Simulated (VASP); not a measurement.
**Relaxed cell of PIr2: a test of cutoff and mesh**

Aim: test the relaxed volume of PIr2 against cutoff and mesh. The starting structure is a measured crystal structure from the Crystallography Open Database. The first relaxation on each setting starts from this cell expanded by 3 % in volume.

Method: Kohn-Sham DFT with plane waves and PAW; PBEsol, in VASP 6.6.1.

## Step 1: The structure

It takes space group Fm-3m (No. 225, cubic). Conventional cell: a = 5.535 Å, b = 5.535 Å, c = 5.535 Å, α = 90.00°, β = 90.00°, γ = 90.00°. Nearest to Ir lie 4 P at 2.40 Å. P has 8 Ir at 2.40 Å nearest. Farther neighbours are not listed.

As a file:

```
Ir P
1.0
     0.00000    2.76750    2.76750
     2.76750    0.00000    2.76750
     2.76750    2.76750    0.00000
Ir P
2 1
Direct
  0.75000 0.75000 0.75000
  0.25000 0.25000 0.25000
  0.00000 0.00000 0.00000
```

## Step 2: Reference relaxation

This run starts from the cell of an earlier relaxation, which isn't shown; the restart sets up the plane waves anew.

INCAR reads:

```
SYSTEM = PIr2
PREC = Accurate
ENCUT = 450
EDIFF = 1E-06
NELM = 100
ISMEAR = 1
SIGMA = 0.15
LREAL = .FALSE.
ALGO = Normal
GGA = PS
NBANDS = 17
LASPH = .TRUE.
LORBIT = 11
LWAVE = .FALSE.
LCHARG = .FALSE.
KPAR = 4
IBRION = 2
NSW = 50
ISIF = 3
EDIFFG = -0.006
```

POSCAR reads:

```
PIr2
1.0
    0.0000000000      2.7699085544      2.7699085544
    2.7699085544      0.0000000000      2.7699085544
    2.7699085544      2.7699085544      0.0000000000
Ir P
2 1
Direct
    0.7500000000      0.7500000000      0.7500000000
    0.2500000000      0.2500000000      0.2500000000
    0.0000000000      0.0000000000      0.0000000000
```

KPOINTS reads:

```
Automatic mesh
0
Gamma
12 12 12
0 0 0
```

PAW data sets: Ir and P (PBE family, release 64).

On the command line:

```sh
> mpirun -np 4 vasp_std
```

The program printed:

```text
[banner, memory and clock lines left out]
running    4 mpi-ranks, on    1 nodes
 distrk:  each k-point on    1 cores,    4 groups
 distr:  one band on    1 cores,    1 groups

 POSCAR found type information on POSCAR IrP
 POSCAR found :  2 types and       3 ions
|                                                                             |
|               ----> ADVICE to this user running VASP <----                  |
|                                                                             |
|     You enforced a specific xc type in the INCAR file but a different       |
|     [... a line on the potential file left out ...]
|     I HOPE YOU KNOW WHAT YOU ARE DOING!                                     |
|                                                                             |

 LDA part: xc-table for (Slater+PW92), standard interpolation
 POSCAR, INCAR and KPOINTS ok, starting setup
 FFT: planning ... GRIDC
 FFT: planning ... GRID_SOFT
 FFT: planning ... GRID
 WAVECAR not read
 entering main loop
       N       E                     dE             d eps       ncg     rms          rms(c)
DAV:   1     0.169047446554E+03    0.16905E+03   -0.94105E+03  2448   0.112E+03
DAV:   2    -0.184531584426E+02   -0.18750E+03   -0.17874E+03  2458   0.335E+02
DAV:   3    -0.276696749748E+02   -0.92165E+01   -0.90095E+01  3172   0.760E+01
DAV:   4    -0.278643705999E+02   -0.19470E+00   -0.19411E+00  3103   0.112E+01
DAV:   5    -0.278680427252E+02   -0.36721E-02   -0.36700E-02  3391   0.144E+00    0.248E+01
DAV:   6    -0.268347415309E+02    0.10333E+01   -0.31784E+00  3535   0.197E+01    0.937E+00
DAV:   7    -0.267421709672E+02    0.92571E-01   -0.10110E-01  2860   0.259E+00    0.482E+00
DAV:   8    -0.267135916303E+02    0.28579E-01   -0.39105E-02  2806   0.113E+00    0.694E-01
DAV:   9    -0.267129638971E+02    0.62773E-03   -0.33408E-03  3012   0.437E-01    0.396E-01
DAV:  10    -0.267128392006E+02    0.12470E-03   -0.47917E-04  3210   0.241E-01    0.470E-02
DAV:  11    -0.267128246949E+02    0.14506E-04   -0.33176E-05  3087   0.552E-02    0.320E-02
DAV:  12    -0.267128239585E+02    0.73637E-06   -0.38285E-06  3124   0.111E-02
   1 F= -.26712824E+02 E0= -.26712781E+02  d E =-.267128E+02
 curvature:   0.00 expect dE= 0.000E+00 dE for cont linesearch  0.000E+00
 trial: gam= 0.00000 g(F)=  0.783E-49 g(S)=  0.894E-09 ort = 0.000E+00 (trialstep = 0.100E+01)
 search vector abs. value=  0.994E-09
 reached required accuracy - stopping structural energy minimisation
```

The job ended after 8 s (4 MPI ranks of Intel Xeon Platinum 8559C (Emerald Rapids), shared host; peak memory 0.68 GiB; 29 s of CPU time).

The logs omit lines about the potential files and the build; timing stands in the text.

OUTCAR, selected parts (step 2):

```text
ion  position               nearest neighbor table
   1  0.750  0.750  0.750-   3 2.40   3 2.40   3 2.40   3 2.40   2 2.77   2 2.77   2 2.77   2 2.77
                             2 2.77   2 2.77
   2  0.250  0.250  0.250-   3 2.40   3 2.40   3 2.40   3 2.40   1 2.77   1 2.77   1 2.77   1 2.77
                             1 2.77   1 2.77
   3  0.000  0.000  0.000-   1 2.40   1 2.40   1 2.40   2 2.40   2 2.40   2 2.40   2 2.40   1 2.40

  LATTYP: Found a face centered cubic cell.
 ALAT       =     5.5398171088

 Subroutine GETGRP returns: Found 48 space group operations
 (whereof 48 operations were pure point group operations)

The static configuration has the point symmetry O_h .

 Found     72 irreducible k-points:

   k-points           NKPTS =     72   k-points in BZ     NKDIM =     72   number of bands    NBANDS=     17

   dimension x,y,z NGX =    28 NGY =   28 NGZ =   28
   dimension x,y,z NGXF=    56 NGYF=   56 NGZF=   56

   ENCUT  =  450.0 eV  33.07 Ry    5.75 a.u.   6.78  6.78  6.78*2*pi/ulx,y,z

   NELECT =      23.0000    total number of electrons

 k-points in reciprocal lattice and weights: Automatic mesh
   0.00000000  0.00000000  0.00000000       0.001
   0.08333333  0.00000000  0.00000000       0.005
   0.16666667  0.00000000  0.00000000       0.005
   0.25000000  0.00000000  0.00000000       0.005
   0.33333333  0.00000000  0.00000000       0.005
   0.41666667  0.00000000  0.00000000       0.005
   0.50000000  0.00000000  0.00000000       0.002
   0.08333333  0.08333333  0.00000000       0.003
   0.16666667  0.08333333  0.00000000       0.014
[...]
-0.33333333  0.50000000  0.16666667       0.007
  -0.25000000  0.50000000  0.25000000       0.003

 average (electrostatic) potential at core
       1 -48.4330       2 -48.4330       3 -80.1553

 E-fermi :   9.7917

 k-point     1 :       0.0000    0.0000    0.0000
  band No.  band energies     occupation
    ...
      5       3.8369      2.00000
      6       3.8369      2.00000
      7       9.2482      2.00000
      8       9.2482      2.00000
      9       9.2482      2.00000
     10      10.2092     -0.00060
     11      11.4040     -0.00000
     12      11.4041     -0.00000
     13      14.2212      0.00000
     14      14.2212      0.00000
    ...

 k-point     2 :       0.0833    0.0000    0.0000
  band No.  band energies     occupation
    ...
      5       3.9150      2.00000
      6       3.9150      2.00000
      7       9.0550      2.00000
      8       9.1279      2.00000
      9       9.1279      2.00000
     10      10.4368     -0.00000
     11      11.0297     -0.00000
     12      11.0297     -0.00000
     13      13.4711      0.00000
     14      14.1206      0.00000
    ...

 k-point     3 :       0.1667    0.0000    0.0000
  band No.  band energies     occupation
    ...
      5       4.1479      2.00000
      6       4.1479      2.00000
      7       8.5559      2.00000
      8       8.7768      2.00000
      9       8.7768      2.00000
     10      10.2243     -0.00035
     11      10.2243     -0.00035
     12      11.0388     -0.00000
     13      11.9533     -0.00000
     14      14.0844      0.00000
    ...

  Total       -0.0001361     -0.0001361     -0.0001361     -0.0000000      0.0000000      0.0000000
  in kB       -0.0051300     -0.0051300     -0.0051300     -0.0000000      0.0000000      0.0000000
  external PRESSURE =      -0.0051300 kB  Pullay stress =       0.0000000 kB

  energy-cutoff  :      450.00
  volume of cell :       42.50
      direct lattice vectors                 reciprocal lattice vectors
     0.000000000  2.769908554  2.769908554    -0.180511374  0.180511374  0.180511374
     2.769908554  0.000000000  2.769908554     0.180511374 -0.180511374  0.180511374
     2.769908554  2.769908554  0.000000000     0.180511374  0.180511374 -0.180511374

 POSITION                                       TOTAL-FORCE (eV/Angst)
 -----------------------------------------------------------------------------------
      4.15486      4.15486      4.15486        -0.000000     -0.000000      0.000000
      1.38495      1.38495      1.38495         0.000000      0.000000      0.000000
      0.00000      0.00000      0.00000         0.000000     -0.000000     -0.000000
 -----------------------------------------------------------------------------------
    total drift:                                0.000000      0.000000     -0.000000

  FREE ENERGIE OF THE ION-ELECTRON SYSTEM (eV)
  ---------------------------------------------------
  free  energy   TOTEN  =       -26.7128239585 eV

  energy  without entropy=      -26.7126947025  energy(sigma->0) =      -26.71278087

 reached required accuracy - stopping structural energy minimisation

 total charge
# of ion       s       p       d       tot
------------------------------------------
    1        0.630   0.701   7.272   8.603
    2        0.630   0.701   7.272   8.603
    3        0.947   1.391   0.000   2.338
--------------------------------------------------
tot          2.207   2.793  14.543  19.543

[... 3 further parts left out ...]
```

CONTCAR:

```
PIr2
   1.00000000000000
     0.0000000000000000    2.7699085544000002    2.7699085544000002
     2.7699085544000002    0.0000000000000000    2.7699085544000002
     2.7699085544000002    2.7699085544000002    0.0000000000000000
  Ir              P
     2     1
Direct
     0.7500000000000000    0.7500000000000000    0.7500000000000000
     0.2500000000000000    0.2500000000000000    0.2500000000000000
     0.0000000000000000    0.0000000000000000    0.0000000000000000
```

This run has no spin polarisation. Its electron count is odd, so without a moment it is a metal by construction. The PAW data sets were made with PBE, which is usual practice but a small mismatch for other functionals. The run keeps the 48 symmetry operations of its start, so it cannot find a distortion of lower symmetry.

The reference relaxation ends at 14.168 Å³ an atom. Pressures at 0.985 and 1.015 times this volume, from two more relaxations that aren't shown, give a bulk modulus of 306.9 GPa.

## Step 3: Relaxation with a cutoff of 260 eV

Against step 2 the input has ENCUT = 260. This run starts from the cell of an earlier relaxation, which isn't shown; the restart sets up the plane waves anew.

INCAR: that of step 2 with these lines changed.

```diff
@@ -2,3 +2,3 @@
 PREC = Accurate
-ENCUT = 450
+ENCUT = 260
 EDIFF = 1E-06
```

POSCAR reads:

```
PIr2
1.0
    0.0000000000      2.7675567236      2.7675567236
    2.7675567236      0.0000000000      2.7675567236
    2.7675567236      2.7675567236      0.0000000000
Ir P
2 1
Direct
    0.7500000000      0.7500000000      0.7500000000
    0.2500000000      0.2500000000      0.2500000000
    0.0000000000      0.0000000000      0.0000000000
```

KPOINTS is that of step 2.

On the command line:

```sh
> mpirun -np 4 vasp_std
```

The program printed:

```text
[banner, memory and clock lines left out]
running    4 mpi-ranks, on    1 nodes
[...]
[... a notice as in an earlier step ...]

 LDA part: xc-table for (Slater+PW92), standard interpolation
 POSCAR, INCAR and KPOINTS ok, starting setup
[...]
entering main loop
       N       E                     dE             d eps       ncg     rms          rms(c)
DAV:   1     0.110261626282E+03    0.11026E+03   -0.69328E+03  2464   0.726E+02
DAV:   2    -0.220007350821E+02   -0.13226E+03   -0.12631E+03  2519   0.276E+02
DAV:   3    -0.277508118717E+02   -0.57501E+01   -0.56605E+01  3308   0.555E+01
DAV:   4    -0.278355769728E+02   -0.84765E-01   -0.84629E-01  2921   0.721E+00
[...]
DAV:  10    -0.266951818632E+02    0.11471E-03   -0.45275E-04  3219   0.222E-01    0.561E-02
DAV:  11    -0.266951652072E+02    0.16656E-04   -0.35112E-05  3036   0.522E-02    0.292E-02
DAV:  12    -0.266951647400E+02    0.46719E-06   -0.42260E-06  3103   0.115E-02
   1 F= -.26695165E+02 E0= -.26695134E+02  d E =-.266952E+02
[...]
reached required accuracy - stopping structural energy minimisation
```

Run time: 4.6 s. Hardware: 4 MPI ranks; peak memory 0.54 GiB; 16 s of CPU time.

From OUTCAR (step 3):

```text
  Total        0.0023564      0.0023564      0.0023564      0.0000000      0.0000000     -0.0000000
  in kB        0.0890509      0.0890509      0.0890509      0.0000000      0.0000000     -0.0000000
  external PRESSURE =       0.0890509 kB  Pullay stress =       0.0000000 kB

 POSITION                                       TOTAL-FORCE (eV/Angst)
 -----------------------------------------------------------------------------------
      4.15134      4.15134      4.15134         0.000000      0.000000      0.000000
      1.38378      1.38378      1.38378        -0.000000     -0.000000     -0.000000
      0.00000      0.00000      0.00000         0.000000     -0.000000     -0.000000
 -----------------------------------------------------------------------------------
    total drift:                                0.000000      0.000000      0.000000

  FREE ENERGIE OF THE ION-ELECTRON SYSTEM (eV)
  ---------------------------------------------------
  free  energy   TOTEN  =       -26.6951647400 eV

  energy  without entropy=      -26.6950711615  energy(sigma->0) =      -26.69513355

[... 2 parts as in an earlier step ...]

[... 2 further parts left out ...]
[key lines of the parts left out:]
E-fermi :   9.8404
```

With a cutoff of 260 eV the cell ends at 14.132 Å³ an atom, -0.25 % from the reference; the bulk modulus is 309.5 GPa against 306.9 GPa.

## Step 4: Relaxation with a 6×6×6 mesh

Against step 2 the input has a 6×6×6 mesh. This run starts from the cell of an earlier relaxation, which isn't shown; the restart sets up the plane waves anew.

INCAR: that of step 3 with these lines changed.

```diff
@@ -2,3 +2,3 @@
 PREC = Accurate
-ENCUT = 260
+ENCUT = 450
 EDIFF = 1E-06
```

POSCAR reads:

```
PIr2
1.0
    0.0000000000      2.7708118424      2.7708118424
    2.7708118424      0.0000000000      2.7708118424
    2.7708118424      2.7708118424      0.0000000000
Ir P
2 1
Direct
    0.7500000000      0.7500000000      0.7500000000
    0.2500000000      0.2500000000      0.2500000000
    0.0000000000      0.0000000000      0.0000000000
```

KPOINTS reads:

```
Automatic mesh
0
Gamma
6 6 6
0 0 0
```

On the command line:

```sh
> mpirun -np 4 vasp_std
```

The program printed:

```text
[... set-up lines as in an earlier step ...]
 entering main loop
       N       E                     dE             d eps       ncg     rms          rms(c)
DAV:   1     0.166225658677E+03    0.16623E+03   -0.94825E+03   544   0.112E+03
DAV:   2    -0.188304553866E+02   -0.18506E+03   -0.17525E+03   544   0.336E+02
DAV:   3    -0.276961709094E+02   -0.88657E+01   -0.87082E+01   731   0.751E+01
DAV:   4    -0.278371261532E+02   -0.14096E+00   -0.14065E+00   652   0.986E+00
[...]
DAV:  10    -0.266894452623E+02    0.91499E-04   -0.48633E-04   680   0.235E-01    0.392E-02
DAV:  11    -0.266894320089E+02    0.13253E-04   -0.40254E-05   695   0.656E-02    0.299E-02
DAV:  12    -0.266894312692E+02    0.73969E-06   -0.27789E-06   695   0.101E-02
   1 F= -.26689431E+02 E0= -.26687473E+02  d E =-.266894E+02
[...]
reached required accuracy - stopping structural energy minimisation
```

Elapsed: 4.2 s, on 4 MPI ranks; peak memory 0.58 GiB; 13 s of CPU time.

Parts of OUTCAR (step 4):

```text
  Total       -0.0016517     -0.0016517     -0.0016517      0.0000000     -0.0000000     -0.0000000
  in kB       -0.0621995     -0.0621995     -0.0621995      0.0000000     -0.0000000     -0.0000000
  external PRESSURE =      -0.0621995 kB  Pullay stress =       0.0000000 kB

 POSITION                                       TOTAL-FORCE (eV/Angst)
 -----------------------------------------------------------------------------------
      4.15622      4.15622      4.15622        -0.000000     -0.000000     -0.000000
      1.38541      1.38541      1.38541         0.000000     -0.000000      0.000000
      0.00000      0.00000      0.00000         0.000000      0.000000      0.000000
 -----------------------------------------------------------------------------------
    total drift:                                0.000000      0.000000     -0.000000

  FREE ENERGIE OF THE ION-ELECTRON SYSTEM (eV)
  ---------------------------------------------------
  free  energy   TOTEN  =       -26.6894312692 eV

  energy  without entropy=      -26.6835577026  energy(sigma->0) =      -26.68747341

[... 1 part as in an earlier step ...]

[... 3 further parts left out ...]
[key lines of the parts left out:]
E-fermi :   9.9113
```

With a 6×6×6 mesh the cell ends at 14.182 Å³ an atom, +0.10 % from the reference; the bulk modulus is 306.4 GPa against 306.9 GPa.

[end of part 1 of 2]

[Lines on the potential files, build, host, timing and source positions are cut from VASP's logs without a mark.]

[Logs are printed without paths, hosts, clocks, repeated set-up lines and the standing remarks that a program may print on its own settings, such as how far it seeks lower states.]

[Hosts, paths, dates, database ids (printed as entryN), source tags and the programs' standing remarks are cut or masked in the printed files.]
